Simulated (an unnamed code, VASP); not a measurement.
# MgTe: VASP beside the unnamed code, part 2 of 2

One calculation is typed for both programs; each brings its own data sets and cutoff. How far apart do they land?

VASP 6.6.1 and the unnamed code.

So far. Step 2 (VASP: single point, PBE): The run ends at a pressure of 2.41 GPa, with forces up to 0.24 eV/Å. Step 3 (unnamed code: single point, PBE): The run ends at a pressure of 2.41 GPa, with forces up to 0.23 eV/Å.

### Step 7. VASP: dielectric response, PBE

Level of this step: PBE; plane waves and PAW (Te, Mg) (VASP).

The same cell, functional and mesh now go to VASP, with its own data sets and cutoff.

The input, INCAR:

```
SYSTEM = MgTe
PREC = Accurate
ENCUT = 400
EDIFF = 1E-08
NELM = 100
ISMEAR = 0
SIGMA = 0.01
LREAL = .FALSE.
ALGO = Normal
GGA = PE
NBANDS = 14
LWAVE = .FALSE.
LCHARG = .FALSE.
KPAR = 4
LEPSILON = .TRUE.
```

The input, POSCAR:

```
MgTe
1.0
    4.5200000000      0.0000000000      0.0000000000
   -2.2600000000      3.9144348251      0.0000000000
    0.0000000000      0.0000000000      7.3300000000
Te Mg
2 2
Direct
    0.6666666667      0.3333333333      0.8850000000
    0.3333333333      0.6666666667      0.3850000000
    0.6666666667      0.3333333333      0.5000000000
    0.3333333333      0.6666666667      0.0000000000
```

The input, KPOINTS:

```
Automatic mesh
0
Gamma
8 8 5
0 0 0
```

Potentials, in the order of the species: Te and Mg (PBE family, release 64).

On the command line:

```console
$ mpirun -np 4 vasp_std
```

Numbers of over 12 decimals in the logs are rounded to 6 here.

The program printed:

```text
[... set-up lines as in an earlier step ...]
 entering main loop
       N       E                     dE             d eps       ncg     rms          rms(c)
DAV:   1     0.491706714913E+02    0.49171E+02   -0.45801E+03   840   0.708E+02
DAV:   2    -0.909262083789E+01   -0.58263E+02   -0.53886E+02  1192   0.113E+02
DAV:   3    -0.130299174469E+02   -0.39373E+01   -0.39213E+01  1122   0.328E+01
DAV:   4    -0.131059813269E+02   -0.76064E-01   -0.76059E-01  1138   0.561E+00
[...]
DAV:  15    -0.127391089610E+02   -0.18919E-07   -0.29123E-08   978   0.847E-04    0.255E-04
DAV:  16    -0.127391089742E+02   -0.13203E-07   -0.28741E-09   672   0.261E-04    0.871E-05
DAV:  17    -0.127391089819E+02   -0.76694E-08   -0.28666E-10   510   0.108E-04
   1 F= -.12739109E+02 E0= -.12739109E+02  d E =-.267862E-29
 Linear response reoptimize wavefunctions to high precision
DAV:   1    -0.127391089811E+02    0.75920E-09   -0.25472E-11   594   0.380E-05
DAV:   2    -0.127391089812E+02   -0.36721E-10   -0.28255E-12   468   0.164E-05
 Linear response G [H, r] |phi>, progress :
  Direction:   1
[...]
RMM:  12    -0.181490776431E+01   -0.17542E-05   -0.43443E-07  4439   0.114E-04    0.455E-05
RMM:  13    -0.181490537063E+01    0.23937E-05   -0.11408E-07  3325   0.580E-05    0.878E-06
 change of polarisation eV/A/(eV/A) component  2 :    -0.579     3.203     0.000
 dielectric tensor                  component  2 :    -0.807     5.468     0.000
 Linear response to external field, progress :
  Direction:   3
       N       E                     dE             d eps       ncg     rms          rms(c)
RMM:   1    -0.181918390791E+01   -0.18192E+01   -0.53503E+00  1665   0.390E+00
RMM:   2    -0.183199505440E+01   -0.12811E-01   -0.29958E-02  1458   0.746E-01    0.296E+00
RMM:   3    -0.172437465462E+01    0.10762E+00   -0.14362E-01  1370   0.156E+00    0.154E+00
RMM:   4    -0.181202074487E+01   -0.87646E-01   -0.15973E-01  1374   0.169E+00    0.271E-01
[...]
RMM:  12    -0.187973638163E+01   -0.21514E-05   -0.50158E-08  1330   0.117E-04    0.417E-05
RMM:  13    -0.187973405374E+01    0.23279E-05   -0.60898E-08   968   0.549E-05    0.108E-05
RMM:  14    -0.187973381733E+01    0.23641E-06   -0.55826E-09   731   0.579E-05    0.321E-06
 change of polarisation eV/A/(eV/A) component  3 :    -0.315    -0.349     3.321
 dielectric tensor                  component  3 :    -0.440    -0.487     5.633
 Born effective charges drift removed
```

From OUTCAR (step 7):

```text
  Total        2.3149890      2.3149890      1.2009663      0.0000000     -0.0000000      0.0000000
  in kB       28.5988146     28.5988146     14.8364475      0.0000000     -0.0000000      0.0000000
  external PRESSURE =      24.0113589 kB  Pullay stress =       0.0000000 kB

 POSITION                                       TOTAL-FORCE (eV/Angst)
 -----------------------------------------------------------------------------------
      2.26000      1.30481      6.48705        -0.000000      0.000000     -0.234991
     -0.00000      2.60962      2.82205         0.000000      0.000000     -0.234991
      2.26000      1.30481      3.66500         0.000000      0.000000      0.234991
     -0.00000      2.60962      0.00000        -0.000000      0.000000      0.234991
 -----------------------------------------------------------------------------------
    total drift:                               -0.000000     -0.000000      0.000069

 MACROSCOPIC STATIC DIELECTRIC TENSOR (including local field effects in DFT)
 ------------------------------------------------------
           5.468332    -0.000000     0.000000
          -0.000000     5.468332     0.000000
           0.000000     0.000000     5.633126
 ------------------------------------------------------

[... 1 part as in an earlier step ...]

[... 1 further part left out ...]
```

Energies printed during the response cycles are not total energies of the cell.

### Step 8. Side by side

What differs besides the data sets and the points named for the pairs above, as far as they apply: VASP's response is taken on the typed mesh, the unnamed code refines its own for the field response alone. Total energies have different zeros and are not compared.

Both answers:

```tsv
quantity	unnamed code	VASP	difference
ε∞ xx	5.47	5.47	-0.03 %
ε∞ yy	5.47	5.47	-0.03 %
ε∞ zz	5.64	5.63	+0.13 %
Born charge of Te1 (mean of the diagonal) (e)	-1.90	-1.90	0.00
Born charge of Mg3 (mean of the diagonal) (e)	1.90	1.90	0.00
```

### Step 9. VASP: single point, PBE, spin-orbit coupling

With cell and atoms fixed, the geometry can't cause a difference; cores, projectors, grids and the points listed under the comparison can.

The input, INCAR:

```
SYSTEM = MgTe
PREC = Accurate
ENCUT = 400
EDIFF = 1E-07
NELM = 100
ISMEAR = 0
SIGMA = 0.05
LREAL = .FALSE.
ALGO = Normal
GGA = PE
LNONCOLLINEAR = .TRUE.
MAGMOM = 0 0 0 0 0 0 0 0 0 0 0 0
NBANDS = 136
GGA_COMPAT = .FALSE.
LASPH = .TRUE.
LSORBIT = .TRUE.
LWAVE = .FALSE.
LCHARG = .FALSE.
KPAR = 4
LOPTICS = .TRUE.
NEDOS = 2000
CSHIFT = 0.1
```

POSCAR is that of step 7.

The input, KPOINTS:

```
Automatic mesh
0
Gamma
6 6 4
0 0 0
```

On the command line:

```console
$ mpirun -np 4 vasp_ncl
```

The program printed:

```text
[... set-up lines as in an earlier step ...]
 entering main loop
       N       E                     dE             d eps       ncg     rms          rms(c)
DAV:   1     0.516389324705E+02    0.51639E+02   -0.31758E+03  7616   0.147E+02
DAV:   2    -0.102428676162E+02   -0.61882E+02   -0.56363E+02  9232   0.441E+01
DAV:   3    -0.132554412146E+02   -0.30126E+01   -0.29681E+01  9224   0.980E+00
DAV:   4    -0.132901762365E+02   -0.34735E-01   -0.34718E-01  9016   0.996E-01
[...]
DAV:  16    -0.129142174037E+02   -0.11388E-06   -0.28054E-09  7312   0.895E-05    0.157E-03
DAV:  17    -0.129142175877E+02   -0.18396E-06   -0.82242E-09  8056   0.146E-04    0.142E-04
DAV:  18    -0.129142175907E+02   -0.30278E-08   -0.32109E-10  4504   0.295E-05
   1 F= -.12914218E+02 E0= -.12914218E+02  d E =-.158087E-10  mag=    -0.0000     0.0000     0.0000
 optical routines
 imaginary and real dielectric function
 recalculating local potential from charge density
 direction            1
 direction            2
 direction            3
```

OUTCAR, selected parts (step 9):

```text
  Total        2.3531196      2.3531196      1.2263810      0.0000000      0.0000000     -0.0000000
  in kB       29.0698713     29.0698713     15.1504148      0.0000000      0.0000000     -0.0000000
  external PRESSURE =      24.4300525 kB  Pullay stress =       0.0000000 kB

 POSITION                                       TOTAL-FORCE (eV/Angst)
 -----------------------------------------------------------------------------------
      2.26000      1.30481      6.48705        -0.000000      0.000000     -0.234637
     -0.00000      2.60962      2.82205         0.000000     -0.000000     -0.234637
      2.26000      1.30481      3.66500         0.000000     -0.000000      0.234637
     -0.00000      2.60962      0.00000        -0.000000      0.000000      0.234637
 -----------------------------------------------------------------------------------
    total drift:                                0.000000     -0.000000      0.000058

  FREE ENERGIE OF THE ION-ELECTRON SYSTEM (eV)
  ---------------------------------------------------
  free  energy   TOTEN  =       -12.9142175907 eV

  energy  without entropy=      -12.9142175907  energy(sigma->0) =      -12.91421759

[... 1 part as in an earlier step ...]

[... 2 further parts left out ...]
[key lines of the parts left out:]
E-fermi :   2.7182
```

### Step 10. The unnamed code: single point, PBE, spin-orbit coupling

The same cell, functional, mesh and smearing now go to the unnamed code, which takes its cutoff from its data sets.

The input, input.yaml:

```yaml
crystal:
  lattice:
    - [4.52, 0.0, 0.0]
    - [-2.26, 3.9144348251, 0.0]
    - [0.0, 0.0, 7.33]
  atoms:
    - { symbol: Te, position: [0.6666666667, 0.3333333333, 0.885] }
    - { symbol: Te, position: [0.3333333333, 0.6666666667, 0.385] }
    - { symbol: Mg, position: [0.6666666667, 0.3333333333, 0.5] }
    - { symbol: Mg, position: [0.3333333333, 0.6666666667, 0.0] }
hamiltonian:
  xc: pbe
  pseudopotentials: { kind: paw_fr }
magnetization:
  noncollinear: true
  spin_orbit: true
kpoints:
  mp_grid: { grid: [6, 6, 4] }
scf:
  occupations: { method: gaussian, width: 0.05 }
  n_extra_bands: 10
output:
  forces: true
  stress: true
  eigenvalues: true
  write_density: true
  write_potential: true
  elf: true
  volumetric_format: npy
```

On the command line:

```console
$ dft run input.yaml --threads 2 --pin off --max-ram 4608MiB --backend cpu --events-out ev --progress --plain --runs-dir out
```

The program printed:

```text
[...]
non-collinear run that drives no moment, with spin-orbit: no starting moment large enough to seed its density (crystal.atoms[].spin), no starting occupations that ask for one, no magnetisation constraint and no magnetic field, so the semilocal B_xc is pinned to zero
Crystal: 4 atoms, lattice volume = 129.691 Å³
[...]
k-point 0: bands = [... 48 lower, 4.9389, 4.9389, 5.0461, 5.0461, 7.3841, 7.3841, 7.7351, 7.7351, ... 6 higher]
  k-point 1: bands = [... 48 lower, 4.5099, 4.5099, 4.8530, 4.8530, 7.8995, 7.8995, 8.0859, 8.0859, ... 6 higher]
  k-point 2: bands = [... 48 lower, 4.6581, 4.6581, 4.6581, 4.6581, 8.2786, 8.2786, 8.2786, 8.2786, ... 6 higher]
  k-point 20: bands = [... 48 lower, 4.0702, 4.0702, 4.2095, 4.2095, 8.6750, 8.6750, 8.6896, 8.6896, ... 6 higher]
[key lines of the parts left out:]
SCF converged after 8 iterations
Magnetization: |M| = 0.0000 μB,  M = (+0.0000, +0.0000, +0.0000) μB
Free energy (F): -17816.467210 eV
Fermi energy:    6.215107 eV
P = ⅓ Tr σ = 2.4267 GPa (24.267 kbar)
```

Run time: 59 s. Hardware: 2 threads of Arm Neoverse N1, shared host; peak memory 0.74 GiB; 1.7 min of CPU time.

The run ends at a pressure of 2.43 GPa, with forces up to 0.23 eV/Å.

### Step 11. Differences

What differs besides the data sets and the points named for the pairs above, as far as they apply: spin-orbit coupling enters by fully relativistic files in the unnamed code and inside the spheres in VASP; the data sets hold 52 valence electrons in the unnamed code (fully relativistic PAW (standard-fr) files) and 16 in VASP. Total energies have different zeros and are not compared.

The two programs side by side:

```tsv
quantity	unnamed code	VASP	difference
pressure (GPa)	2.43	2.44	-0.02
gap on the k mesh (eV)	2.338	2.329	+0.009
```

Forces (eV/Å; atoms numbered as in POSCAR):

```tsv
atom	unnamed code x, y, z	VASP x, y, z
Te1	0.000, 0.000, -0.233	0.000, 0.000, -0.235
Te2	0.000, 0.000, -0.233	0.000, 0.000, -0.235
Mg3	0.000, 0.000, 0.233	0.000, 0.000, 0.235
Mg4	0.000, 0.000, 0.233	0.000, 0.000, 0.235
```

The forces differ by 1.2 meV/Å r.m.s., which is 0.9 % of the r.m.s. force of 0.14 eV/Å (both taken over all components). A gap on the mesh is an upper bound, since the band edges may lie between its points. The unnamed code's pressure holds a Pulay correction of 0.01 GPa; VASP's holds none.

### Step 12. Other set-ups

Further runs change the set-up of one program: the unnamed code's method, potentials or start, or VASP's data sets, cutoff or form of LDA. The table gives the unnamed code less VASP for each quantity, since a change that brings one quantity closer may part another.

```tsv
run	r.m.s. force difference (meV/Å)	pressure (GPa)	gap on the k mesh (eV)
as above	1.2	-0.016	0.0087
The unnamed code's all-electron LAPW method	1.0	-0.016	0.0045
```

The further unnamed-code run took 3.9 min on 2 threads of Arm Neoverse N1, shared host.

### Step 13. Summary of results

```json
{
  "r.m.s. force difference (single point, PBE)": "0.96 meV/Å",
  "difference in ε∞ zz (dielectric response, PBE)": "0.13 %",
  "r.m.s. force difference (single point, PBE, spin-orbit coupling)": "1.2 meV/Å"
}
```

In words: The r.m.s. force difference is 1.2 meV/Å (single point, PBE, spin-orbit coupling), within the 12 meV/Å picked in this series as the mark of a large difference. Single point, PBE, the unnamed code's all-electron LAPW method: the difference in gap on the k mesh goes from 0.0090 to 0.0049 eV. Single point, PBE, spin-orbit coupling, the unnamed code's all-electron LAPW method: the difference in gap on the k mesh goes from 0.0087 to 0.0045 eV. Such differences can come from data sets, numerical settings and the points named under the comparisons, not from the functional's error against experiment.

[Lines on the potential files, build, host, timing and source positions are cut from VASP's logs without a mark.]

[Logs are printed without paths, hosts, clocks, repeated set-up lines and the standing remarks that a program may print on its own settings, such as how far it seeks lower states.]

[Hosts, paths, dates, database ids (printed as entryN), source tags and the programs' standing remarks are cut or masked in the printed files.]
